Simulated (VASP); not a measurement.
# Sn2Ir (Fm-3m) in VASP: single point with PBEsol

Aim: the single point of Sn2Ir with PBEsol.

All numbers are computed with VASP 6.6.1; they aren't measurements. Logs are shortened: lines on timing, memory, paths and dates and some standing lists are left out, and cuts for length are marked.

### Step 1. The cell of the first run

It takes space group Fm-3m (No. 225, cubic). Conventional cell: a = 6.338 Å, b = 6.338 Å, c = 6.338 Å, α = 90.00°, β = 90.00°, γ = 90.00°. Sn (site symmetry -43m) has 4 Ir at 2.74 Å and 6 Sn at 3.17 Å within 3.6 Å. Within 3.6 Å of Ir (site symmetry m-3m) lie 8 Sn at 2.74 Å.

### Step 2. Single point, PBEsol

File INCAR:

```
SYSTEM = Sn2Ir
  PREC = Accurate
  ENCUT = 520
  EDIFF = 1E-6
  ISMEAR = 0
  SIGMA = 0.05
  LREAL = .False.
  LASPH = .True.
  NELM = 60
  ALGO = Normal
  ISIF = 2
  LWAVE = .False.
  LCHARG = .False.
  GGA = PS
  NBANDS = 26
```

File KPOINTS:

```
regular mesh
0
Gamma
  10 10 10
  0 0 0
```

File POSCAR:

```
Sn2Ir
1.0
    0.0000000000      3.1690000000      3.1690000000
    3.1690000000      0.0000000000      3.1690000000
    3.1690000000      3.1690000000      0.0000000000
Sn Ir
2 1
Direct
    0.2500000000      0.2500000000      0.2500000000
    0.7500000000      0.7500000000      0.7500000000
    0.0000000000      0.0000000000      0.0000000000
```

Potentials or basis: VASP PAW PBE potentials, release 64 (Sn_d, Ir).

Command:

```
$ cat potpaw_PBE.64/Sn_d/POTCAR potpaw_PBE.64/Ir/POTCAR > POTCAR
$ mpirun -np 1 vasp_std > vasp.out
```

OUTCAR:

```text
SYSTEM = Sn2Ir
   PREC = Accurate
   ENCUT = 520
   EDIFF = 1E-6
   ISMEAR = 0
   LREAL = .False.
   LASPH = .True.
   NELM = 60
   ISIF = 2
   GGA = PS

 ion  position               nearest neighbor table
   1  0.250  0.250  0.250-   3 2.74   3 2.74   3 2.74   3 2.74   2 3.17   2 3.17   2 3.17   2 3.17
                             2 3.17   2 3.17
   2  0.750  0.750  0.750-   3 2.74   3 2.74   3 2.74   3 2.74   1 3.17   1 3.17   1 3.17   1 3.17
                             1 3.17   1 3.17
   3  0.000  0.000  0.000-   2 2.74   2 2.74   2 2.74   1 2.74   2 2.74   1 2.74   1 2.74   1 2.74

  LATTYP: Found a face centered cubic cell.
 ALAT       =     6.3380000000

  Lattice vectors:

 A1 = (   0.0000000000,   3.1690000000,   3.1690000000)
 A2 = (   3.1690000000,   0.0000000000,   3.1690000000)
 A3 = (   3.1690000000,   3.1690000000,   0.0000000000)

Analysis of symmetry for initial positions (statically):
=====================================================================
 Subroutine PRICEL returns:
 Original cell was already a primitive cell.

 Routine SETGRP: Setting up the symmetry group for a
 face centered cubic supercell.

 Subroutine GETGRP returns: Found 48 space group operations
 (whereof 48 operations were pure point group operations)
 out of a pool of 48 trial point group operations.

The static configuration has the point symmetry O_h .

Analysis of symmetry for dynamics (positions and initial velocities):
=====================================================================
 Subroutine PRICEL returns:
 Original cell was already a primitive cell.

 Routine SETGRP: Setting up the symmetry group for a
 face centered cubic supercell.

 Subroutine GETGRP returns: Found 48 space group operations
 (whereof 48 operations were pure point group operations)
 out of a pool of 48 trial point group operations.

The dynamic configuration has the point symmetry O_h .

 Subroutine INISYM returns: Found 48 space group operations
 (whereof 48 operations are pure point group operations),
 and found     1 'primitive' translations

----------------------------------------------------------------------------------------

                                     Primitive cell

  volume of cell :      63.6498

  direct lattice vectors                    reciprocal lattice vectors
     0.000000000  3.169000000  3.169000000    -0.157778479  0.157778479  0.157778479
[... 87 lines left out ...]
   NELM   =     60;   NELMIN=  2; NELMDL= -5     # of ELM steps
   EDIFF  = 0.1E-05   stopping-criterion for ELM
   LREAL  =      F    real-space projection
   EDIFFG = 0.1E-04   stopping-criterion for IOM
   NSW    =      0    number of steps for IOM
   IBRION =     -1    ionic relax: 0-MD 1-quasi-New 2-CG
   NFREE  =      0    steps in history (QN), initial steepest desc. (CG)
   ISIF   =      2    stress and relaxation
   ISYM   =      2    0-nonsym 1-usesym 2-fastsym
   POTIM  = 0.5000    time-step for ionic-motion
   TEBEG  =    0.0;   TEEND  =   0.0 temperature during run
   PSTRESS=    0.0 pullay stress
   NELECT =      37.0000    total number of electrons
   NUPDOWN=      -1.0000    fix difference up-down
   EMIN   =  10.00;   EMAX   =-10.00  energy-range for DOS
   EFERMI =   0.00;   METHOD = LEGACY
   ISMEAR =     0;   SIGMA  =   0.05  broadening in eV -4-tet -1-fermi 0-gaus
   EFERMI_NEDOS =   21; number of points for ismear=-14 and -15
   IALGO  =     38    algorithm
   IMIX   =      4    mixing-type and parameters
     AMIX     =   0.40;   BMIX     =  1.00
     AMIX_MAG =   1.60;   BMIX_MAG =  1.00
  volume/ion in A,a.u.               =      21.22       143.18
  Fermi-wavevector in a.u.,A,eV,Ry     =   1.366291  2.581915 25.398686  1.866751
  Thomas-Fermi vector in A             =   2.492444
   LORBIT       =      0    0 simple, 1 ext, 2 COOP (PROOUT), +10 PAW based schemes
   GGA     = PS    functional components
   LHFCALC =     F    Hartree Fock is set to
   AEXX    =    0.0000 exact exchange contribution
   IVDW    =     0    specifies the selected vdW correction
   LEPSILON=     F    determine dielectric tensor
   LRPA    =     F    only Hartree local field effects (RPA)
 non-spin polarized calculation
 Gauss-broadening in eV      SIGMA  =   0.05
  energy-cutoff  :      520.00
  volume of cell :       63.65
 maximum number of plane-waves:      1736
 NGX is ok and might be reduce to    36
   NGX = 17   NGY = 17   NGZ = 17

 number of electron      37.0000003 magnetization

 Free energy of the ion-electron system (eV)
  ---------------------------------------------------
  ext. energy  EPLUGINS =         0.00000000
  ---------------------------------------------------
  free energy    TOTEN  =       -19.25102559 eV

  energy without entropy =      -19.24756118  energy(sigma->0) =      -19.24929339

 E-fermi :   8.8585     XC(G=0): -11.5008

 val. band max:        8.8562316983   @ k =   0.4000   0.1000   0.0000
 cond. band min:       8.8600878746   @ k =   0.5000   0.2000   0.1000
 fundamental gap:      0.0038561763
 Fermi energy:         8.8585003546

 k-point     1 :       0.0000    0.0000    0.0000
  band No.  band energies     occupation
      1     -12.5617      2.00000
      2     -12.5617      2.00000
      3     -12.4438      2.00000
      4     -12.4438      2.00000
      5     -12.4438      2.00000
      6     -12.2801      2.00000
[... 685 lines left out ...]
     25      18.6577      0.00000
     26      18.9854      0.00000

 [... further k-points ...]

------------------------ aborting loop because EDIFF is reached ----------------------------------------

  FORCE on cell =-STRESS in cart. coord.  units (eV):
  Direction    XX          YY          ZZ          XY          YZ          ZX
  --------------------------------------------------------------------------------------
  -------------------------------------------------------------------------------------
  Total        0.2413907      0.2413907      0.2413907     -0.0000000      0.0000000     -0.0000000
  in kB        6.0762315      6.0762315      6.0762315     -0.0000000      0.0000000     -0.0000000
  external PRESSURE =       6.0762315 kB  Pullay stress =       0.0000000 kB

 VOLUME and BASIS-vectors are now :
 -----------------------------------------------------------------------------
  energy-cutoff  :      520.00
  volume of cell :       63.65
      direct lattice vectors                 reciprocal lattice vectors
     0.000000000  3.169000000  3.169000000    -0.157778479  0.157778479  0.157778479
     3.169000000  0.000000000  3.169000000     0.157778479 -0.157778479  0.157778479
     3.169000000  3.169000000  0.000000000     0.157778479  0.157778479 -0.157778479

 POSITION                                       TOTAL-FORCE (eV/Angst)
 -----------------------------------------------------------------------------------
      1.58450      1.58450      1.58450        -0.000000      0.000000     -0.000000
      4.75350      4.75350      4.75350         0.000000     -0.000000      0.000000
      0.00000      0.00000      0.00000        -0.000000     -0.000000     -0.000000
 -----------------------------------------------------------------------------------
    total drift:                                0.000000      0.000000      0.000000

  FREE ENERGIE OF THE ION-ELECTRON SYSTEM (eV)
  ---------------------------------------------------
  free  energy   TOTEN  =       -19.2510255929 eV

  energy  without entropy=      -19.2475611790  energy(sigma->0) =      -19.24929339
```

Wall time 2.5 min (1 thread of AMD EPYC 7R13, shared host); peak memory 0.22 GiB.

What came out:

* Free energy: -19.2510 eV
* Pressure: 0.6 GPa
* Band gap on the k mesh: zero (an odd number of electrons rules out a gap without spin polarisation)

Caveat: the PAW data sets were made with another functional, which shifts forces and pressure a little; spin-orbit coupling is left out, which moves the levels of the heavy elements.
